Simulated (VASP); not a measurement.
# SF6 (Im-3m) in VASP: notebook

Runs on SF6. Level: PBEsol. Tasks: single point.

Program: VASP 6.6.1. These are calculated values, not measurements. Logs are shortened: lines on timing, memory, paths and dates and some standing lists are left out, and cuts for length are marked.

## 1. The cell of the first run

The structure is cubic, space group Im-3m (No. 229). Conventional cell: a = 5.747 Å, b = 5.747 Å, c = 5.747 Å, α = 90.00°, β = 90.00°, γ = 90.00°. Within 2.1 Å of S (site symmetry m-3m) lie 6 F at 1.58 Å. F (site symmetry 4mm) has 1 S at 1.58 Å within 2.1 Å.

## 2. Single point, PBEsol

INCAR

```
PREC = Accurate ; ENCUT = 600
EDIFF = 1E-6 ; ISMEAR = 0
SIGMA = 0.01 ; LREAL = F
LASPH = T ; NELM = 120
ALGO = Normal ; ISIF = 2
LWAVE = F ; LCHARG = T
GGA = PS ; LELF = T
LVHAR = T ; NBANDS = 33
GGA_COMPAT = F
```

KPOINTS

```
regular mesh
0
Gamma
  6 6 6
```

POSCAR

```
SF6
1.0
   -2.8735047350      2.8735047350      2.8735047350
    2.8735047350     -2.8735047350      2.8735047350
    2.8735047350      2.8735047350     -2.8735047350
S F
1 6
Direct
    0.0000000000      0.0000000000      0.0000000000
    0.7256272100      0.7256272100      0.0000000000
    0.2743727900      0.2743727900      0.0000000000
    0.2743727900      0.0000000000      0.2743727900
    0.7256272100      0.0000000000      0.7256272100
    0.0000000000      0.7256272100      0.7256272100
    0.0000000000      0.2743727900      0.2743727900
```

Potentials or basis: VASP PAW PBE potentials, release 64 (S, F).

On the command line:

```bash
cat potpaw_PBE.64/S/POTCAR potpaw_PBE.64/F/POTCAR > POTCAR
mpirun -np 1 vasp_std > vasp.out
```

OUTCAR:

```text
PREC = Accurate
   ENCUT = 600
   EDIFF = 1E-6
   ISMEAR = 0
   LREAL = F
   LASPH = T
   NELM = 120
   ISIF = 2
   GGA = PS

 ion  position               nearest neighbor table
   1  0.000  0.000  0.000-   2 1.58   3 1.58   4 1.58   5 1.58   6 1.58   7 1.58
   2  0.726  0.726  0.000-   1 1.58
   3  0.274  0.274  0.000-   1 1.58
   4  0.274  0.000  0.274-   1 1.58
   5  0.726  0.000  0.726-   1 1.58
   6  0.000  0.726  0.726-   1 1.58
   7  0.000  0.274  0.274-   1 1.58

  LATTYP: Found a body centered cubic cell.
 ALAT       =     5.7470094700

  Lattice vectors:

 A1 = (  -2.8735047350,   2.8735047350,   2.8735047350)
 A2 = (   2.8735047350,  -2.8735047350,   2.8735047350)
 A3 = (   2.8735047350,   2.8735047350,  -2.8735047350)

Analysis of symmetry for initial positions (statically):
=====================================================================
 Subroutine PRICEL returns:
 Original cell was already a primitive cell.

 Routine SETGRP: Setting up the symmetry group for a
 body centered cubic supercell.

 Subroutine GETGRP returns: Found 48 space group operations
 (whereof 48 operations were pure point group operations)
 out of a pool of 48 trial point group operations.

The static configuration has the point symmetry O_h .

Analysis of symmetry for dynamics (positions and initial velocities):
=====================================================================
 Subroutine PRICEL returns:
 Original cell was already a primitive cell.

 Routine SETGRP: Setting up the symmetry group for a
 body centered cubic supercell.

 Subroutine GETGRP returns: Found 48 space group operations
 (whereof 48 operations were pure point group operations)
 out of a pool of 48 trial point group operations.

The dynamic configuration has the point symmetry O_h .

 Subroutine INISYM returns: Found 48 space group operations
 (whereof 48 operations are pure point group operations),
 and found     1 'primitive' translations

----------------------------------------------------------------------------------------

                                     Primitive cell

  volume of cell :      94.9065

[... 88 lines left out ...]
   NELM   =    120;   NELMIN=  2; NELMDL= -5     # of ELM steps
   EDIFF  = 0.1E-05   stopping-criterion for ELM
   LREAL  =      F    real-space projection
   EDIFFG = 0.1E-04   stopping-criterion for IOM
   NSW    =      0    number of steps for IOM
   IBRION =     -1    ionic relax: 0-MD 1-quasi-New 2-CG
   NFREE  =      0    steps in history (QN), initial steepest desc. (CG)
   ISIF   =      2    stress and relaxation
   ISYM   =      2    0-nonsym 1-usesym 2-fastsym
   POTIM  = 0.5000    time-step for ionic-motion
   TEBEG  =    0.0;   TEEND  =   0.0 temperature during run
   PSTRESS=    0.0 pullay stress
   NELECT =      48.0000    total number of electrons
   NUPDOWN=      -1.0000    fix difference up-down
   EMIN   =  10.00;   EMAX   =-10.00  energy-range for DOS
   EFERMI =   0.00;   METHOD = LEGACY
   ISMEAR =     0;   SIGMA  =   0.01  broadening in eV -4-tet -1-fermi 0-gaus
   EFERMI_NEDOS =   21; number of points for ismear=-14 and -15
   IALGO  =     38    algorithm
   IMIX   =      4    mixing-type and parameters
     AMIX     =   0.40;   BMIX     =  1.00
     AMIX_MAG =   1.60;   BMIX_MAG =  1.00
  volume/ion in A,a.u.               =      13.56        91.49
  Fermi-wavevector in a.u.,A,eV,Ry     =   1.304338  2.464841 23.147543  1.701296
  Thomas-Fermi vector in A             =   2.435280
   LORBIT       =      0    0 simple, 1 ext, 2 COOP (PROOUT), +10 PAW based schemes
   GGA     = PS    functional components
   LHFCALC =     F    Hartree Fock is set to
   AEXX    =    0.0000 exact exchange contribution
   IVDW    =     0    specifies the selected vdW correction
   LEPSILON=     F    determine dielectric tensor
   LRPA    =     F    only Hartree local field effects (RPA)
 non-spin polarized calculation
 Gauss-broadening in eV      SIGMA  =   0.01
  energy-cutoff  :      600.00
  volume of cell :       94.91
 maximum number of plane-waves:      3252
   NGX = 19   NGY = 19   NGZ = 19

 number of electron      48.0000042 magnetization

 Free energy of the ion-electron system (eV)
  ---------------------------------------------------
  ext. energy  EPLUGINS =         0.00000000
  ---------------------------------------------------
  free energy    TOTEN  =       -28.85725256 eV

  energy without entropy =      -28.85725256  energy(sigma->0) =      -28.85725256

 E-fermi :  -3.4935     XC(G=0):  -8.4259

 val. band max:       -3.6233254011   @ k =   0.0000   0.0000   0.0000
 cond. band min:       2.6077367717   @ k =   0.0000   0.0000   0.0000
 fundamental gap:      6.2310621728
 Fermi energy:        -3.4935303765

 k-point     1 :       0.0000    0.0000    0.0000
  band No.  band energies     occupation
      1     -29.1952      2.00000
      2     -25.8445      2.00000
      3     -25.8445      2.00000
      4     -25.8445      2.00000
      5     -24.5581      2.00000
      6     -24.5581      2.00000
[... 565 lines left out ...]
     32      10.5213      0.00000
     33      10.5213      0.00000

------------------------ aborting loop because EDIFF is reached ----------------------------------------

  FORCE on cell =-STRESS in cart. coord.  units (eV):
  Direction    XX          YY          ZZ          XY          YZ          ZX
  --------------------------------------------------------------------------------------
  -------------------------------------------------------------------------------------
  Total        1.2305853      1.2305853      1.2305853      0.0000000      0.0000000      0.0000000
  in kB       20.7743073     20.7743073     20.7743073      0.0000000      0.0000000      0.0000000
  external PRESSURE =      20.7743073 kB  Pullay stress =       0.0000000 kB

 VOLUME and BASIS-vectors are now :
 -----------------------------------------------------------------------------
  energy-cutoff  :      600.00
  volume of cell :       94.91
      direct lattice vectors                 reciprocal lattice vectors
    -2.873504735  2.873504735  2.873504735     0.000000000  0.174003541  0.174003541
     2.873504735 -2.873504735  2.873504735     0.174003541  0.000000000  0.174003541
     2.873504735  2.873504735 -2.873504735     0.174003541  0.174003541  0.000000000

 POSITION                                       TOTAL-FORCE (eV/Angst)
 -----------------------------------------------------------------------------------
      0.00000      0.00000      0.00000        -0.000000     -0.000000      0.000000
      0.00000      0.00000      4.17019        -0.000000     -0.000000     -0.253004
      0.00000      0.00000      1.57682        -0.000000      0.000000      0.253004
      0.00000      1.57682      0.00000        -0.000000      0.253004      0.000000
      0.00000      4.17019      0.00000        -0.000000     -0.253004      0.000000
      4.17019      0.00000      0.00000        -0.253004      0.000000      0.000000
      1.57682      0.00000      0.00000         0.253004      0.000000      0.000000
 -----------------------------------------------------------------------------------
    total drift:                                0.000000      0.000000     -0.000000

  FREE ENERGIE OF THE ION-ELECTRON SYSTEM (eV)
  ---------------------------------------------------
  free  energy   TOTEN  =       -28.8572525566 eV

  energy  without entropy=      -28.8572525566  energy(sigma->0) =      -28.85725256
```

Wall time 52 s (1 thread of Intel Xeon Platinum 8259CL at 2.50GHz (Skylake/Cascade Lake), shared host); peak memory 0.24 GiB.

Results:

- Free energy: -28.8573 eV
- Pressure: 2.1 GPa
- Largest force: 0.253 eV/Å
- Band gap on the k mesh: 6.23 eV

Forces on the atoms (eV/Å):
```
S    0.000  0.000  0.000
F    0.000  0.000 -0.253
F    0.000  0.000  0.253
F    0.000  0.253  0.000
F    0.000 -0.253  0.000
F   -0.253  0.000  0.000
F    0.253  0.000  0.000
```

Caveat: this functional lacks dispersion, which holds the molecules together, so the pressure and a relaxed volume are unreliable; the PAW data sets were made with another functional, which shifts forces and pressure a little. A k mesh can miss the band edges.

## 3. Single point, PBEsol

INCAR

```
SYSTEM = SF6
PREC = Accurate
ENCUT = 600
EDIFF = 1E-6
ISMEAR = 0
SIGMA = 0.01
LREAL = .False.
LASPH = .True.
NELM = 120
ALGO = Normal
ISIF = 2
LWAVE = .False.
LCHARG = .False.
GGA = PS
NBANDS = 33
GGA_COMPAT = .False.
```

KPOINTS

```
regular mesh
0
Gamma
  6 6 6
  0 0 0
```

POSCAR is that of step 2.

Potentials or basis: VASP PAW PBE potentials, release 64 (S, F).

On the command line:

```bash
cat potpaw_PBE.64/S/POTCAR potpaw_PBE.64/F/POTCAR > POTCAR
mpirun -np 1 vasp_std > vasp.out
```

Wall time 49 s (1 thread of Intel Xeon Platinum 8259CL at 2.50GHz (Skylake/Cascade Lake), shared host); peak memory 0.24 GiB.

It converged, with:

```yaml
Free_energy: -28.8573 eV
Pressure: 2.1 GPa
Largest_force: 0.253 eV/Å
Band_gap_on_the_k_mesh: 6.23 eV
```

Forces in eV/Å, atoms in the order of the input:
```
S    0.000  0.000  0.000
F    0.000  0.000 -0.253
F    0.000  0.000  0.253
F    0.000  0.253  0.000
F    0.000 -0.253  0.000
F   -0.253  0.000  0.000
F    0.253  0.000  0.000
```

Levels at points of the mesh, in eV from the valence-band top:
| k point | band 20 | band 21 | band 22 | band 23 | band 24 | band 25 | band 26 | band 27 | band 28 | band 29 |
| --- | --- | --- | --- | --- | --- | --- | --- | --- | --- | --- |
| (0.00, 0.00, 0.00) | -1.13 | -1.13 | 0.00 | 0.00 | 0.00 | 6.23 | 10.67 | 12.04 | 12.04 | 12.04 |
| (0.50, 0.00, 0.00) | -1.13 | -1.11 | -0.19 | -0.12 | -0.10 | 7.21 | 11.04 | 11.25 | 12.10 | 12.62 |
| (0.50, 0.50, 0.50) | -1.09 | -1.09 | -0.06 | -0.06 | -0.06 | 6.75 | 11.93 | 11.93 | 11.93 | 14.08 |

Caveat: this functional lacks dispersion, which holds the molecules together, so the pressure and a relaxed volume are unreliable; the PAW data sets were made with another functional, which shifts forces and pressure a little. A k mesh can miss the band edges.
